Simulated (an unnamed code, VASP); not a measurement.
**Si2Ni: VASP beside the unnamed code**

Wanted: the spread between two codes on one cell, functional and k mesh. The cell is taken from a series of runs on this material, whose earlier steps may have relaxed, scaled, displaced or heated it; both programs get it as it stands.

Method: plane waves, with VASP 6.6.1 beside it; PBEsol, in the unnamed code.

### 1. Starting point

The structure is trigonal, space group R-3m (No. 166). The conventional cell has a = 3.735 Å, b = 3.735 Å, c = 9.497 Å, α = 90.00°, β = 90.00°, γ = 120.00°. Nearest to Si lie 4 Ni at 2.31 to 2.34 Å. Nearest to Ni lie 8 Si at 2.31 to 2.34 Å. Farther neighbours are not listed.

### 2. VASP: zone-centre phonons, PBEsol

Second derivatives magnify differences that forces hide, and they need a tight electronic threshold.

Lines of VASP's logs that name or quote its potential files are left out.

Contents of INCAR:

```
SYSTEM = Si2Ni
PREC = Accurate
ENCUT = 600
EDIFF = 1E-08
NELM = 120
ISMEAR = 1
SIGMA = 0.2
LREAL = .FALSE.
ALGO = Normal
GGA = PS
NBANDS = 15
LASPH = .TRUE.
LORBIT = 11
LWAVE = .FALSE.
LCHARG = .FALSE.
ISIF = 2
IBRION = 8
GGA_COMPAT = .FALSE.
KPAR = 2
```

Contents of POSCAR:

```
Si2Ni
1.0
    0.0671855850      2.7080834087      2.7080834087
    2.7080834087      0.0671855850      2.7080834087
    2.7080834087      2.7080834087      0.0671855850
Si Ni
2 1
Direct
    0.2468748465      0.2468748465      0.2468748465
    0.7531251535      0.7531251535      0.7531251535
    0.0000000000      0.0000000000      0.0000000000
```

Contents of KPOINTS:

```
Automatic mesh
0
Gamma
16 16 16
0 0 0
```

PAW data sets: Si and Ni (PBE family, release 64).

Command:

```
$ mpirun -np 2 vasp_std
```

Numbers of over 12 decimals in the logs are rounded to 6 here.

The log of the run:

```text
[banner, memory and clock lines left out]
running    2 mpi-ranks, on    1 nodes
 distrk:  each k-point on    1 cores,    2 groups
 distr:  one band on    1 cores,    1 groups

 POSCAR found type information on POSCAR SiNi
 POSCAR found :  2 types and       3 ions
|                                                                             |
|               ----> ADVICE to this user running VASP <----                  |
|                                                                             |
|     You enforced a specific xc type in the INCAR file but a different       |
|     [... a line on the potential file left out ...]
|     I HOPE YOU KNOW WHAT YOU ARE DOING!                                     |
|                                                                             |

 LDA part: xc-table for (Slater+PW92), standard interpolation
 POSCAR, INCAR and KPOINTS ok, starting setup
 FFT: planning ... GRIDC
 FFT: planning ... GRID_SOFT
 FFT: planning ... GRID
 WAVECAR not read
 entering main loop
       N       E                     dE             d eps       ncg     rms          rms(c)
DAV:   1     0.713396211744E+02    0.71340E+02   -0.86505E+03 12574   0.139E+03
DAV:   2    -0.171727200130E+02   -0.88512E+02   -0.81671E+02 13413   0.242E+02
DAV:   3    -0.212037895181E+02   -0.40311E+01   -0.39542E+01 16285   0.560E+01
DAV:   4    -0.212718348814E+02   -0.68045E-01   -0.67936E-01 14761   0.677E+00
DAV:   5    -0.212735878168E+02   -0.17529E-02   -0.17527E-02 16621   0.116E+00    0.175E+01
DAV:   6    -0.260032223830E+02   -0.47296E+01   -0.47313E+01 13701   0.167E+02    0.253E+01
DAV:   7    -0.190877108426E+02    0.69155E+01   -0.14205E+01 15692   0.104E+02    0.398E+00
DAV:   8    -0.190070942439E+02    0.80617E-01   -0.19667E+00 18350   0.224E+01    0.279E+00
DAV:   9    -0.189537292083E+02    0.53365E-01   -0.28650E-01 15421   0.104E+01    0.688E-01
DAV:  10    -0.189509489710E+02    0.27802E-02   -0.11270E-02 17396   0.222E+00    0.293E-01
DAV:  11    -0.189507918962E+02    0.15707E-03   -0.10958E-03 19479   0.338E-01    0.616E-02
DAV:  12    -0.189508110453E+02   -0.19149E-04   -0.42949E-05 15886   0.898E-02    0.257E-02
DAV:  13    -0.189508049491E+02    0.60962E-05   -0.13874E-05 16552   0.960E-02    0.451E-03
DAV:  14    -0.189508049131E+02    0.36001E-07   -0.14906E-06 14653   0.921E-03    0.168E-03
DAV:  15    -0.189508049270E+02   -0.13825E-07   -0.10510E-07 18253   0.465E-03    0.349E-04
DAV:  16    -0.189508049409E+02   -0.13889E-07   -0.89755E-09  9769   0.127E-03    0.380E-04
DAV:  17    -0.189508049512E+02   -0.10368E-07   -0.48191E-09  8082   0.166E-03    0.908E-05
DAV:  18    -0.189508049544E+02   -0.31703E-08   -0.14151E-09  7347   0.304E-04
   1 F= -.18950805E+02 E0= -.18950563E+02  d E =-.725538E-03
 Linear response reoptimize wavefunctions to high precision
DAV:   1    -0.189508049545E+02   -0.93905E-10   -0.13632E-10  8229   0.188E-04
 Linear response DOF=           2
 Linear response progress:
  Degree of freedom:   1/  2
       N       E                     dE             d eps       ncg     rms          rms(c)
RMM:   1    -0.202464681692E-01   -0.20246E-01    0.30162E-02 82623   0.123E+00
RMM:   2    -0.177028607918E-01    0.25436E-02   -0.13064E-03 49105   0.536E-01    0.959E-02
RMM:   3    -0.178579377943E-01   -0.15508E-03   -0.43310E-04 55553   0.151E-01    0.525E-02
RMM:   4    -0.180142171850E-01   -0.15628E-03   -0.63935E-05 47285   0.798E-02    0.250E-02
RMM:   5    -0.180155230501E-01   -0.13059E-05   -0.16321E-05 48218   0.511E-02    0.714E-03
RMM:   6    -0.180035099912E-01    0.12013E-04   -0.24122E-06 57943   0.121E-02    0.355E-03
RMM:   7    -0.179932583136E-01    0.10252E-04   -0.33310E-07 58151   0.475E-03    0.669E-04
RMM:   8    -0.179977462188E-01   -0.44879E-05   -0.11202E-08 55573   0.174E-03    0.320E-04
RMM:   9    -0.179973232312E-01    0.42299E-06   -0.97480E-09 60249   0.542E-04    0.738E-05
RMM:  10    -0.179971906915E-01    0.13254E-06    0.22071E-09 60038   0.148E-04    0.198E-05
RMM:  11    -0.179972548852E-01   -0.64194E-07    0.21043E-09 59671   0.503E-05    0.696E-06
RMM:  12    -0.179972599426E-01   -0.50574E-08    0.13533E-09 62831   0.178E-05    0.213E-06
 first order change of Fermi-energy   0.66933E-01
 force on displaced ion       1 direction 1 :  -8.906   0.504   0.504
 Linear response progress:
  Degree of freedom:   2/  2
       N       E                     dE             d eps       ncg     rms          rms(c)
RMM:   1    -0.192130916819E+00   -0.19213E+00   -0.10961E-01 51662   0.256E+00
RMM:   2    -0.188163300755E+00    0.39676E-02   -0.24594E-03 46719   0.626E-01    0.209E-01
RMM:   3    -0.187969657899E+00    0.19364E-03   -0.33706E-04 52200   0.141E-01    0.123E-01
RMM:   4    -0.188593721823E+00   -0.62406E-03   -0.39073E-04 55500   0.139E-01    0.773E-03
RMM:   5    -0.188549756368E+00    0.43965E-04   -0.67793E-06 57189   0.259E-02    0.440E-03
RMM:   6    -0.188536581525E+00    0.13175E-04   -0.60420E-07 57663   0.608E-03    0.137E-03
RMM:   7    -0.188530060814E+00    0.65207E-05   -0.58989E-08 51786   0.279E-03    0.790E-04
RMM:   8    -0.188524108795E+00    0.59520E-05   -0.10461E-08 55252   0.127E-03    0.221E-04
RMM:   9    -0.188522499877E+00    0.16089E-05   -0.19932E-09 59134   0.343E-04    0.442E-05
RMM:  10    -0.188521904364E+00    0.59551E-06   -0.34174E-10 60213   0.857E-05    0.138E-05
RMM:  11    -0.188521906826E+00   -0.24619E-08   -0.14665E-09 60425   0.303E-05    0.535E-06
 first order change of Fermi-energy   0.89883E-04
 force on displaced ion       3 direction 1 : -11.170   0.682   0.682
 Linear response finished
```

OUTCAR, selected parts (step 2):

```text
ion  position               nearest neighbor table
   1  0.247  0.247  0.247-   3 2.31   3 2.31   3 2.31   3 2.34   2 2.64   2 2.64   2 2.64   2 2.71
                             2 2.71   2 2.71
   2  0.753  0.753  0.753-   3 2.31   3 2.31   3 2.31   3 2.34   1 2.64   1 2.64   1 2.64   1 2.71
                             1 2.71   1 2.71
   3  0.000  0.000  0.000-   2 2.31   2 2.31   2 2.31   1 2.31   1 2.31   1 2.31   2 2.34   1 2.34

  LATTYP: Found a trigonal (rhomboedric) cell.
 ALAT       =     3.8303975511
 COS(alpha) =     0.5246478142

 Subroutine GETGRP returns: Found 12 space group operations
 (whereof 12 operations were pure point group operations)

The static configuration has the point symmetry D_3d.

 Found    417 irreducible k-points:

   k-points           NKPTS =    417   k-points in BZ     NKDIM =    417   number of bands    NBANDS=     15

   dimension x,y,z NGX =    32 NGY =   32 NGZ =   32
   dimension x,y,z NGXF=    64 NGYF=   64 NGZF=   64

   ENCUT  =  600.0 eV  44.10 Ry    6.64 a.u.   7.65  7.65  7.65*2*pi/ulx,y,z

   NELECT =      18.0000    total number of electrons

 k-points in reciprocal lattice and weights: Automatic mesh
   0.00000000  0.00000000  0.00000000       0.000
   0.06250000 -0.00000000 -0.00000000       0.001
   0.12500000 -0.00000000 -0.00000000       0.001
   0.18750000  0.00000000  0.00000000       0.001
   0.25000000 -0.00000000 -0.00000000       0.001
   0.31250000  0.00000000  0.00000000       0.001
   0.37500000  0.00000000  0.00000000       0.001
   0.43750000 -0.00000000 -0.00000000       0.001
   0.50000000 -0.00000000 -0.00000000       0.001
[...]
-0.43750000  0.50000000  0.43750000       0.001
   0.50000000  0.50000000  0.50000000       0.000

 average (electrostatic) potential at core
       1 -79.1762       2 -79.1762       3 -81.7881

  Total        0.9921447      0.9921447      0.9921447     -0.4794492     -0.4794492     -0.4794492
  in kB       41.5658086     41.5658086     41.5658086    -20.0864805    -20.0864805    -20.0864805
  external PRESSURE =      41.5658086 kB  Pullay stress =       0.0000000 kB

  energy-cutoff  :      600.00
  volume of cell :       38.24
      direct lattice vectors                 reciprocal lattice vectors
     0.067185585  2.708083409  2.708083409    -0.191649340  0.187009763  0.187009763
     2.708083409  0.067185585  2.708083409     0.187009763 -0.191649340  0.187009763
     2.708083409  2.708083409  0.067185585     0.187009763  0.187009763 -0.191649340

 POSITION                                       TOTAL-FORCE (eV/Angst)
 -----------------------------------------------------------------------------------
      1.35370      1.35370      1.35370        -0.002175     -0.002175     -0.002175
      4.12965      4.12965      4.12965         0.002175      0.002175      0.002175
      0.00000      0.00000      0.00000         0.000000     -0.000000     -0.000000
 -----------------------------------------------------------------------------------
    total drift:                                0.000000     -0.000000     -0.000000

 Eigenvectors and eigenvalues of the dynamical matrix
 ----------------------------------------------------

   1 f  =   10.593511 THz    66.560992 2PiTHz  353.361486 cm-1    43.811221 meV
             X         Y         Z           dx          dy          dz
      1.353702  1.353702  1.353702    -0.574179    0.339426    0.234752
      4.129651  4.129651  4.129651     0.574179   -0.339426   -0.234752
      0.000000  0.000000  0.000000    -0.000000    0.000000    0.000000

   2 f  =   10.593511 THz    66.560992 2PiTHz  353.361486 cm-1    43.811221 meV
             X         Y         Z           dx          dy          dz
      1.353702  1.353702  1.353702    -0.060434   -0.467037    0.527470
      4.129651  4.129651  4.129651     0.060434    0.467037   -0.527470
      0.000000  0.000000  0.000000    -0.000000   -0.000000    0.000000

   3 f  =   10.045202 THz    63.115865 2PiTHz  335.071867 cm-1    41.543598 meV
             X         Y         Z           dx          dy          dz
      1.353702  1.353702  1.353702     0.206331    0.206331   -0.412662
      4.129651  4.129651  4.129651     0.206331    0.206331   -0.412662
      0.000000  0.000000  0.000000    -0.285520   -0.285520    0.571040

   4 f  =   10.045202 THz    63.115865 2PiTHz  335.071867 cm-1    41.543598 meV
             X         Y         Z           dx          dy          dz
      1.353702  1.353702  1.353702     0.357376   -0.357376   -0.000000
      4.129651  4.129651  4.129651     0.357376   -0.357376    0.000000
      0.000000  0.000000  0.000000    -0.494535    0.494535    0.000000

   5 f  =    9.736654 THz    61.177200 2PiTHz  324.779809 cm-1    40.267546 meV
             X         Y         Z           dx          dy          dz
      1.353702  1.353702  1.353702     0.408248    0.408248    0.408248
      4.129651  4.129651  4.129651    -0.408248   -0.408248   -0.408248
      0.000000  0.000000  0.000000    -0.000000    0.000000    0.000000

   6 f  =    9.138708 THz    57.420195 2PiTHz  304.834484 cm-1    37.794642 meV
             X         Y         Z           dx          dy          dz
      1.353702  1.353702  1.353702     0.291838    0.291838    0.291838
      4.129651  4.129651  4.129651     0.291838    0.291838    0.291838
      0.000000  0.000000  0.000000    -0.403726   -0.403726   -0.403726

   7 f/i=    0.000425 THz     0.002671 2PiTHz    0.014180 cm-1     0.001758 meV
             X         Y         Z           dx          dy          dz
      1.353702  1.353702  1.353702    -0.285477   -0.285477   -0.285477
      4.129651  4.129651  4.129651    -0.285477   -0.285477   -0.285477
      0.000000  0.000000  0.000000    -0.412721   -0.412721   -0.412721

   8 f/i=    0.001007 THz     0.006325 2PiTHz    0.033578 cm-1     0.004163 meV
             X         Y         Z           dx          dy          dz
      1.353702  1.353702  1.353702    -0.265410    0.396240   -0.130831
      4.129651  4.129651  4.129651    -0.265410    0.396240   -0.130831
      0.000000  0.000000  0.000000    -0.383596    0.572686   -0.189089

   9 f/i=    0.001007 THz     0.006325 2PiTHz    0.033578 cm-1     0.004163 meV
             X         Y         Z           dx          dy          dz
      1.353702  1.353702  1.353702     0.304304    0.077699   -0.382004
      4.129651  4.129651  4.129651     0.304304    0.077699   -0.382004
      0.000000  0.000000  0.000000     0.439811    0.112299   -0.552110

 ELASTIC MODULI CONTR FROM IONIC RELAXATION (kBar)
 Direction    XX          YY          ZZ          XY          YZ          ZX
 --------------------------------------------------------------------------------
 XX          -2.0899      0.3018      0.3018     20.0858    -13.8295     19.7027
 YY           0.3018     -2.0899      0.3018     19.7027     20.0858    -13.8295
 ZZ           0.3018      0.3018     -2.0899    -13.8295     19.7027     20.0858
 XY          20.0858     19.7027    -13.8295   -468.1577      7.4061      7.4061
 YZ         -13.8295     20.0858     19.7027      7.4061   -468.1577      7.4061
 ZX          19.7027    -13.8295     20.0858      7.4061      7.4061   -468.1577
 --------------------------------------------------------------------------------
```

This run has no spin polarisation, so a moment on Ni, if there is one, isn't seen.

(Part 1 of 2 ends here.)

[Lines on the potential files, build, host, timing and source positions are cut from VASP's logs without a mark.]

[Logs are printed without paths, hosts, clocks, repeated set-up lines and the standing remarks that a program may print on its own settings, such as how far it seeks lower states.]

[Hosts, paths, dates, database ids (printed as entryN), source tags and the programs' standing remarks are cut or masked in the printed files.]

[VASP runs that did not converge can be left out without a line of their own.]
